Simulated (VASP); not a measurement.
# Ga12O19 (a cell with a defect) in VASP: a series of runs

The runs below take Ga12O19 (a cell with a defect) through single point, with PBE.

Everything below comes from runs of VASP 6.6.1. Logs are shortened: lines on timing, memory, paths and dates and some standing lists are left out, and cuts for length are marked.

## Step 1: The cell of the first run

The cell holds a defect, 31 atoms: a = 9.250 Å, b = 5.877 Å, c = 6.416 Å, α = 103.29°, β = 103.90°, γ = 90.00°.

## Step 2: Single point, PBE

File INCAR:

```
SYSTEM = Ga12O19
  PREC = Accurate
  ENCUT = 520
  EDIFF = 1E-6
  ISMEAR = -1
  SIGMA = 0.01
  LREAL = Auto
  LASPH = .TRUE.
  NELM = 60
  ALGO = Normal
  ISIF = 2
  LWAVE = .FALSE.
  LCHARG = .TRUE.
  GGA = PE
  LELF = .TRUE.
  LVHAR = .TRUE.
  NBANDS = 156
```

File KPOINTS:

```
Automatic mesh
0
Gamma
  1 1 1
  0.25 0.25 0.25
```

File POSCAR:

```
Ga12O19
1.0
    0.0000000000      9.2496621800      0.0000000000
   -1.3977182400      0.0000000000      5.7085775500
    6.2279771500     -1.5416103600      0.0067278600
Ga O
12 19
Direct
    0.1186193343      0.6649137026      0.6851457395
    0.2191931515      0.3196716184      0.3019943405
    0.3005690104      0.1925742594      0.8042536821
    0.0272968335      0.8006358254      0.1864339365
    0.4457540082      0.6786409688      0.6805137139
    0.5467773599      0.3150004736      0.3026769145
    0.6338995541      0.1969000992      0.8125190151
    0.3617200010      0.7942756255      0.1749435656
    0.7691404448      0.6640343206      0.6817301637
    0.8826255012      0.3193799398      0.3052747500
    0.9718639597      0.2215434021      0.8165015914
    0.6959123241      0.8004604602      0.1807985416
    0.1666701540      0.7353519970      0.0096759987
    0.1669626624      0.2590514191      0.9787487569
    0.2737637628      0.4265993214      0.6428033624
    0.0583010502      0.5649383721      0.3453538148
    0.0502101748      0.1222762662      0.2823263036
    0.2773553471      0.8773101482      0.6675203354
    0.5005085798      0.7407855226      0.0048152773
    0.4939782265      0.2533363977      0.9789929791
    0.6033782245      0.4285883233      0.6455721690
    0.3907621288      0.5618676954      0.3409238145
    0.3852368078      0.1089800569      0.3198482212
    0.6089560298      0.8833669575      0.6659202513
    0.8321906509      0.7402184825      0.0079354618
    0.8282453625      0.2623009685      0.9781088950
    0.9371791456      0.4428391358      0.6439568163
    0.7221397945      0.5688014566      0.3448012283
    0.7131023505      0.1189061269      0.3081445574
    0.9467713082      0.8716380964      0.7233103715
    0.9678584531      0.9831533278      0.5386534437
```

Potentials or basis: VASP PAW PBE potentials, release 64 (Ga_d, O).

The run is started by

```sh
> cat potpaw_PBE.64/Ga_d/POTCAR potpaw_PBE.64/O/POTCAR > POTCAR
> mpirun -np 1 vasp_std > vasp.out
```

OUTCAR:

```text
SYSTEM = Ga12O19
   PREC = Accurate
   ENCUT = 520
   EDIFF = 1E-6
   ISMEAR = -1
   LREAL = Auto
   LASPH = .TRUE.
   NELM = 60
   ISIF = 2
   GGA = PE

 ion  position               nearest neighbor table
   1  0.119  0.665  0.685-  13 1.97  18 1.97  15 2.03  30 2.03  27 2.05  16 2.06
   2  0.219  0.320  0.302-  17 1.91  14 1.96  23 1.97  22 2.06  15 2.07  16 2.09
   3  0.301  0.193  0.804-  14 1.84  18 1.85  20 1.85  15 1.89
   4  0.027  0.801  0.186-  17 1.84  25 1.87  16 1.88  13 1.90
   5  0.446  0.679  0.681-  18 1.94  24 1.96  19 1.97  22 2.06  21 2.08  15 2.11
   6  0.547  0.315  0.303-  29 1.92  20 1.96  23 1.96  22 2.06  21 2.08  28 2.13
   7  0.634  0.197  0.813-  26 1.84  20 1.85  24 1.85  21 1.90
   8  0.362  0.794  0.175-  13 1.85  23 1.86  19 1.86  22 1.90
   9  0.769  0.664  0.682-  24 1.96  30 1.97  25 1.98  21 2.00  28 2.04  27 2.05
  10  0.883  0.319  0.305-  17 1.95  29 1.97  26 1.99  27 2.06  16 2.10  28 2.10
  11  0.972  0.222  0.817-  14 1.84  26 1.86  27 1.87  31 1.99  30 2.00
  12  0.696  0.800  0.181-  29 1.85  25 1.85  19 1.87  28 1.89
  13  0.167  0.735  0.010-   8 1.85   4 1.90   1 1.97
  14  0.167  0.259  0.979-  11 1.84   3 1.84   2 1.96
  15  0.274  0.427  0.643-   3 1.89   1 2.03   2 2.07   5 2.11
  16  0.058  0.565  0.345-   4 1.88   1 2.06   2 2.09  10 2.10
  17  0.050  0.122  0.282-   4 1.84   2 1.91  10 1.95
  18  0.277  0.877  0.668-   3 1.85   5 1.94   1 1.97
  19  0.501  0.741  0.005-   8 1.86  12 1.87   5 1.97
  20  0.494  0.253  0.979-   7 1.85   3 1.85   6 1.96
  21  0.603  0.429  0.646-   7 1.90   9 2.00   6 2.08   5 2.08
  22  0.391  0.562  0.341-   8 1.90   2 2.06   6 2.06   5 2.06
  23  0.385  0.109  0.320-   8 1.86   6 1.96   2 1.97
  24  0.609  0.883  0.666-   7 1.85   5 1.96   9 1.96
  25  0.832  0.740  0.008-  12 1.85   4 1.87   9 1.98
  26  0.828  0.262  0.978-   7 1.84  11 1.86  10 1.99
  27  0.937  0.443  0.644-  11 1.87   9 2.05   1 2.05  10 2.06
  28  0.722  0.569  0.345-  12 1.89   9 2.04  10 2.10   6 2.13
  29  0.713  0.119  0.308-  12 1.85   6 1.92  10 1.97
  30  0.947  0.872  0.723-  31 1.53   9 1.97  11 2.00   1 2.03
  31  0.968  0.983  0.539-  30 1.53  11 1.99

  LATTYP: Found a triclinic cell.
 ALAT       =     5.8771994966
 B/A-ratio  =     1.6412011407
 C/A-ratio  =     2.7541529852
 COS(alpha) =     0.0064926560
 COS(beta)  =     0.5439765005
 COS(gamma) =     0.7621873503

  Lattice vectors:

 A1 = (   1.3977182400,   0.0000000000,  -5.7085775500)
 A2 = (   7.6256953900,  -1.5416103600,  -5.7018496900)
 A3 = (  -9.6605178200,  -6.1664414600, -11.4306108200)

Analysis of symmetry for initial positions (statically):
=====================================================================
 Subroutine PRICEL returns:
 Original cell was already a primitive cell.

 Routine SETGRP: Setting up the symmetry group for a
 triclinic supercell.

 Subroutine GETGRP returns: Found  1 space group operations
 (whereof  1 operations were pure point group operations)
 out of a pool of  2 trial point group operations.

The static configuration has the point symmetry C_1 .

Analysis of symmetry for dynamics (positions and initial velocities):
=====================================================================
 Subroutine PRICEL returns:
 Original cell was already a primitive cell.

 Routine SETGRP: Setting up the symmetry group for a
 triclinic supercell.

 Subroutine GETGRP returns: Found  1 space group operations
 (whereof  1 operations were pure point group operations)
 out of a pool of  2 trial point group operations.

The dynamic configuration has the point symmetry C_1 .

 Subroutine INISYM returns: Found  1 space group operations
 (whereof  1 operations are pure point group operations),
 and found     1 'primitive' translations

----------------------------------------------------------------------------------------

                                     Primitive cell

  volume of cell :     328.9392

  direct lattice vectors                    reciprocal lattice vectors
     0.000000000  9.249662180  0.000000000     0.026753887  0.108112056  0.006550563
    -1.397718240  0.000000000  5.708577550    -0.000189185  0.000000000  0.175128666
     6.227977150 -1.541610360  0.006727860     0.160523321  0.000000000  0.039303377

  length of vectors
     9.249662180  5.877199497  6.415941641     0.111565663  0.175128768  0.165264914

  position of ions in fractional coordinates (direct lattice)
     0.118619334  0.664913703  0.685145740
     0.219193152  0.319671618  0.301994341
     0.300569010  0.192574259  0.804253682
     0.027296834  0.800635825  0.186433937
     0.445754008  0.678640969  0.680513714
     0.546777360  0.315000474  0.302676914
[... 23 lines left out ...]
     0.946771308  0.871638096  0.723310371
     0.967858453  0.983153328  0.538653444

  ion indices of the primitive-cell ions
   primitive index   ion index
                 1           1
                 2           2
                 3           3
                 4           4
                 5           5
                 6           6
[... 23 lines left out ...]
                30          30
                31          31

----------------------------------------------------------------------------------------

 KPOINTS: Automatic mesh

Automatic generation of k-mesh.
 Grid dimensions read from file:
 generate k-points for:    1    1    1

 Generating k-lattice:

  Cartesian coordinates                     Fractional coordinates (reciprocal lattice)
     0.026753887  0.108112056  0.006550563     1.000000000  0.000000000  0.000000000
    -0.000189185  0.000000000  0.175128666     0.000000000  1.000000000  0.000000000
     0.160523321  0.000000000  0.039303377     0.000000000 -0.000000000  1.000000000

  Length of vectors
     0.111565663  0.175128768  0.165264914

  Shift w.r.t. Gamma in fractional coordinates (k-lattice)
     0.250000000  0.250000000  0.250000000

 Subroutine IBZKPT returns following result:
 ===========================================

 Found      1 irreducible k-points:

 Following reciprocal coordinates:
            Coordinates               Weight
  0.250000  0.250000  0.250000      2.000000
   k-points           NKPTS =      1   k-points in BZ     NKDIM =      1   number of bands    NBANDS=    156
   number of dos      NEDOS =    301   number of ions     NIONS =     31
   total plane-waves  NPLWV = 161280
   dimension x,y,z NGX =    70 NGY =   48 NGZ =   48
   dimension x,y,z NGXF=   140 NGYF=   96 NGZF=   96
   ions per type =              12  19
   NGX,Y,Z   is equivalent  to a cutoff of  12.58, 13.58, 12.44 a.u.
   NGXF,Y,Z  is equivalent  to a cutoff of  25.16, 27.16, 24.87 a.u.
 SYSTEM =  Ga12O19
   PREC   = accura    normal or accurate (medium, high low for compatibility)
   ISTART =      0    job   : 0-new  1-cont  2-samecut
   ICHARG =      2    charge: 1-file 2-atom 10-const
   ISPIN  =      1    spin polarized calculation?
   LNONCOLLINEAR =      F non collinear calculations
   LSORBIT =      F    spin-orbit coupling
   LASPH  =      T    aspherical Exc in radial PAW
   ENCUT  =  520.0 eV  38.22 Ry    6.18 a.u.  17.20 10.93 11.93*2*pi/ulx,y,z
   NELM   =     60;   NELMIN=  2; NELMDL= -5     # of ELM steps
   EDIFF  = 0.1E-05   stopping-criterion for ELM
   LREAL  =      T    real-space projection
   EDIFFG = 0.1E-04   stopping-criterion for IOM
   NSW    =      0    number of steps for IOM
   IBRION =     -1    ionic relax: 0-MD 1-quasi-New 2-CG
   NFREE  =      0    steps in history (QN), initial steepest desc. (CG)
   ISIF   =      2    stress and relaxation
   ISYM   =      2    0-nonsym 1-usesym 2-fastsym
   POTIM  = 0.5000    time-step for ionic-motion
   TEBEG  =    0.0;   TEEND  =   0.0 temperature during run
   PSTRESS=    0.0 pullay stress
   NELECT =     270.0000    total number of electrons
   NUPDOWN=      -1.0000    fix difference up-down
   EMIN   =  10.00;   EMAX   =-10.00  energy-range for DOS
   EFERMI =   0.00;   METHOD = LEGACY
   ISMEAR =    -1;   SIGMA  =   0.01  broadening in eV -4-tet -1-fermi 0-gaus
   EFERMI_NEDOS =   21; number of points for ismear=-14 and -15
   IALGO  =     38    algorithm
   IMIX   =      4    mixing-type and parameters
     AMIX     =   0.40;   BMIX     =  1.00
     AMIX_MAG =   1.60;   BMIX_MAG =  1.00
  volume/ion in A,a.u.               =      10.61        71.61
  Fermi-wavevector in a.u.,A,eV,Ry     =   1.532819  2.896608 31.967351  2.349534
  Thomas-Fermi vector in A             =   2.639972
   LORBIT       =      0    0 simple, 1 ext, 2 COOP (PROOUT), +10 PAW based schemes
   GGA     = PE    functional components
   LHFCALC =     F    Hartree Fock is set to
   AEXX    =    0.0000 exact exchange contribution
   IVDW    =     0    specifies the selected vdW correction
   LEPSILON=     F    determine dielectric tensor
   LRPA    =     F    only Hartree local field effects (RPA)
 non-spin polarized calculation
  energy-cutoff  :      520.00
  volume of cell :      328.94
 maximum number of plane-waves:      8866
 NGX is ok and might be reduce to    70
   NGX = 35   NGY = 21   NGZ = 23

 number of electron     270.0000003 magnetization

 Free energy of the ion-electron system (eV)
  ---------------------------------------------------
  ext. energy  EPLUGINS =         0.00000000
  ---------------------------------------------------
  free energy    TOTEN  =      -181.71055504 eV

  energy without entropy =     -181.71055504  energy(sigma->0) =     -181.71055504

 E-fermi :   4.4694     XC(G=0): -11.5122

 val. band max:        4.1624925239   @ k =   0.2500   0.2500   0.2500
 cond. band min:       7.8652378231   @ k =   0.2500   0.2500   0.2500
 fundamental gap:      3.7027452993
 Fermi energy:         4.4694240092

 k-point     1 :       0.2500    0.2500    0.2500
  band No.  band energies     occupation
      1     -16.9641      2.00000
      2     -14.7641      2.00000
      3     -14.5290      2.00000
      4     -14.3458      2.00000
      5     -14.0393      2.00000
      6     -13.9998      2.00000
[... 139 lines left out ...]
    146      10.5188      0.00000
    147      10.8498      0.00000
 [bands above 147 left out]

------------------------ aborting loop because EDIFF is reached ----------------------------------------

  FORCE on cell =-STRESS in cart. coord.  units (eV):
  Direction    XX          YY          ZZ          XY          YZ          ZX
  --------------------------------------------------------------------------------------
  -------------------------------------------------------------------------------------
  Total        7.0616391      8.0189486     15.2080685      1.3587178      0.1758685     -5.3660756
  in kB       34.3954074     39.0582129     74.0745464      6.6179609      0.8566099    -26.1367585
  external PRESSURE =      49.1760556 kB  Pullay stress =       0.0000000 kB

 VOLUME and BASIS-vectors are now :
 -----------------------------------------------------------------------------
  energy-cutoff  :      520.00
  volume of cell :      328.94
      direct lattice vectors                 reciprocal lattice vectors
     0.000000000  9.249662180  0.000000000     0.026753887  0.108112056  0.006550563
    -1.397718240  0.000000000  5.708577550    -0.000189185  0.000000000  0.175128666
     6.227977150 -1.541610360  0.006727860     0.160523321  0.000000000  0.039303377

 POSITION                                       TOTAL-FORCE (eV/Angst)
 -----------------------------------------------------------------------------------
      3.33771      0.04096      3.80032         0.016539     -0.001501      0.003758
      1.43400      1.56190      1.82690        -0.005282      0.001045     -0.002278
      4.73971      1.54032      1.10474        -0.007380      0.000002     -0.000628
      0.04204     -0.03492      4.57175         0.014939     -0.007732      0.010526
      3.28967      3.07399      3.87865         0.009182     -0.001480     -0.002503
      1.44478      4.59090      1.80024        -0.008416      0.005015     -0.001564
[... 23 lines left out ...]
      3.28646      7.64225      4.98068         0.121205     -0.059159     -0.063100
      1.98055      8.12197      5.61603        -0.194232      0.074647      0.032726
 -----------------------------------------------------------------------------------
    total drift:                                0.011103     -0.011694      0.001653

  FREE ENERGIE OF THE ION-ELECTRON SYSTEM (eV)
  ---------------------------------------------------
  free  energy   TOTEN  =      -181.7105550420 eV

  energy  without entropy=     -181.7105550420  energy(sigma->0) =     -181.71055504
```

Run time: 84 s. Hardware: 1 thread of Intel Xeon 6975P-C (Granite Rapids), shared host; peak memory 0.38 GiB.

Results:

| Item | Value |
| --- | --- |
| Free energy | -181.7106 eV |
| Pressure | 4.9 GPa |
| Largest force | 0.211 eV/Å |
| Band gap on the k mesh | 3.70 eV |

Forces in eV/Å, atoms in the order of the input:
```
Ga   0.017 -0.002  0.004
Ga  -0.005  0.001 -0.002
Ga  -0.007  0.000 -0.001
Ga   0.015 -0.008  0.011
Ga   0.009 -0.001 -0.003
Ga  -0.008  0.005 -0.002
Ga  -0.003 -0.005 -0.004
Ga   0.006 -0.004  0.007
Ga   0.017  0.007  0.009
Ga  -0.002 -0.002 -0.006
Ga   0.032 -0.006  0.038
Ga   0.009  0.000  0.010
O   -0.008  0.001 -0.006
O    0.009  0.006  0.005
O    0.005  0.003 -0.008
O   -0.004  0.000  0.003
O    0.017 -0.002 -0.015
O   -0.021 -0.004  0.011
O   -0.014 -0.001 -0.007
O    0.006  0.001  0.006
O    0.005 -0.011 -0.013
O   -0.006  0.002  0.006
O    0.023 -0.001 -0.011
O   -0.023  0.005  0.013
O   -0.015  0.002 -0.007
O    0.009 -0.003  0.005
O    0.001 -0.001 -0.002
O   -0.006 -0.001  0.001
O    0.018  0.002 -0.010
O    0.121 -0.059 -0.063
O   -0.194  0.075  0.033
```

Caveat: the k points lie up to 1.10 Å⁻¹ apart.

## Step 3: Single point, PBE

File INCAR:

```
PREC = Accurate
ENCUT = 520
EDIFF = 1E-6
ISMEAR = -1
SIGMA = 0.01
LREAL = Auto
LASPH = True
NELM = 80
ALGO = Normal
ISIF = 2
LWAVE = False
LCHARG = True
GGA = PE
LELF = True
LVHAR = True
NBANDS = 156
```

KPOINTS is that of step 2.

File POSCAR:

```
Ga12O19
1.0
    0.0000000000      9.2496621800      0.0000000000
   -1.3977182400      0.0000000000      5.7085775500
    6.2279771500     -1.5416103600      0.0067278600
Ga O
12 19
Direct
    0.1171563189      0.6685590537      0.6828018282
    0.2200065017      0.3199369542      0.3032295513
    0.3001698051      0.1931545971      0.8056058304
    0.0253974637      0.7947277041      0.1839024743
    0.4458657336      0.6781613361      0.6812599608
    0.5470355217      0.3137585399      0.3041149620
    0.6336815580      0.1976163842      0.8129695891
    0.3599136767      0.7937979494      0.1741782037
    0.7694075908      0.6662036312      0.6798457774
    0.8822016972      0.3162853780      0.3052072601
    0.9713178062      0.2160732726      0.8137753932
    0.6946180243      0.7990380856      0.1794215168
    0.1648549876      0.7340706824      0.0070724380
    0.1660567317      0.2573030541      0.9791466836
    0.2729722613      0.4260549482      0.6430406978
    0.0581888994      0.5593442567      0.3437844453
    0.0500374067      0.1189610349      0.2743378736
    0.2791146943      0.8770595618      0.6704175443
    0.4995963017      0.7401000742      0.0054002082
    0.4942408814      0.2526547765      0.9806409116
    0.6030784049      0.4293000298      0.6457458634
    0.3902976818      0.5620041820      0.3409024222
    0.3850423892      0.1082019821      0.3202495507
    0.6086862606      0.8837549730      0.6665123114
    0.8306663958      0.7403229038      0.0050969722
    0.8280483995      0.2610207226      0.9786117191
    0.9362131626      0.4423142146      0.6453767489
    0.7220166552      0.5670108300      0.3436018354
    0.7140685887      0.1162698819      0.3141210200
    0.9444763557      0.8779262307      0.7089964205
    0.9845808890      0.9868704615      0.5192496322
```

Potentials or basis: VASP PAW PBE potentials, release 64 (Ga_d, O).

The run is started by

```sh
> cat potpaw_PBE.64/Ga_d/POTCAR potpaw_PBE.64/O/POTCAR > POTCAR
> mpirun -np 1 vasp_std > vasp.out
```

Run time: 93 s. Hardware: 1 thread of Intel Xeon 6975P-C (Granite Rapids), shared host; peak memory 0.38 GiB.

The run converged. Its results:

- Free energy: -181.6750 eV
- Pressure: 4.4 GPa
- Largest force: 0.301 eV/Å
- Band gap on the k mesh: 3.38 eV

Forces in eV/Å, atoms in the order of the input:
```
Ga   0.042  0.049 -0.064
Ga  -0.029 -0.012 -0.034
Ga  -0.029  0.028 -0.015
Ga   0.071  0.009  0.087
Ga  -0.009  0.001 -0.007
Ga  -0.025  0.007 -0.004
Ga  -0.023 -0.005 -0.009
Ga  -0.009  0.007 -0.003
Ga  -0.004 -0.010 -0.031
Ga   0.017  0.045 -0.043
Ga   0.096  0.001  0.134
Ga  -0.004  0.022 -0.002
O   -0.019  0.004  0.004
O   -0.035  0.042  0.032
O   -0.006  0.016 -0.009
O   -0.016 -0.001  0.056
O   -0.023 -0.001  0.017
O   -0.049 -0.008  0.013
O   -0.019  0.004 -0.013
O   -0.007  0.006  0.000
O    0.003 -0.015 -0.026
O   -0.009 -0.002 -0.008
O    0.017  0.006 -0.021
O   -0.033  0.006  0.004
O   -0.047  0.025  0.013
O   -0.020 -0.008  0.022
O   -0.011  0.001  0.031
O   -0.018  0.010  0.003
O   -0.014  0.003 -0.010
O    0.028 -0.011 -0.026
O    0.183 -0.220 -0.092
```

Stress tensor (GPa, compression positive):
```
 2.89  0.76 -2.10
 0.76  3.88  0.01
-2.10  0.01  6.57
```

Levels at points of the mesh, in eV from the valence-band top:
| k point | band 131 | band 132 | band 133 | band 134 | band 135 | band 136 | band 137 | band 138 | band 139 | band 140 |
| --- | --- | --- | --- | --- | --- | --- | --- | --- | --- | --- |
| (0.25, 0.25, 0.25) | -0.65 | -0.57 | -0.47 | -0.36 | 0.00 | 3.38 | 3.90 | 4.67 | 5.16 | 5.51 |

Caveat: the k points lie up to 1.10 Å⁻¹ apart.

[end of part 1 of 2]
